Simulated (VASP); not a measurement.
NaBr (rock salt): the band gap from VASP (plane waves, PAW) at several levels of theory. Gaps are without spin-orbit coupling. Each level names its cell: its own relaxed one, PBE's, or the starting one. A gap is the smallest over the k-mesh and a band path; hybrids may have named points in place of the path, and GW has the mesh alone. The mesh is coarse and the basis finite, so the quasiparticle values are not converged.

```csv
level,band gap (eV),error against measurement (eV)
LDA (own cell),4.09,-3.01
PBE (own cell),4.06,-3.04
PBEsol (own cell),4.06,-3.04
SCAN (own cell),5.03,-2.07
r2SCAN (own cell),5.02,-2.08
G0W0@PBE (starting cell),6.72,-0.38
evGW0@PBE (starting cell),7.18,+0.08
```

Measured: 7.10 eV (as given by Aguado et al., (1998), arXiv:cond-mat/9809176).

The cell of the LDA (own cell) run:

```
CELL_PARAMETERS angstrom
      0.00000     2.89432     2.89432
      2.89432     0.00000     2.89432
      2.89432     2.89432     0.00000
ATOMIC_POSITIONS crystal
  Na 0.00000 0.00000 0.00000
  Br 0.50000 0.50000 0.50000
```

Only levels that ran to the end are used. Left out are those held back, those with too coarse a band path, GW runs whose mesh misses a band edge, hybrids' fits of cells that aren't cubic and levels without matching references; a question may draw on a part of the rest.

The compound is NaBr in the rock salt structure.
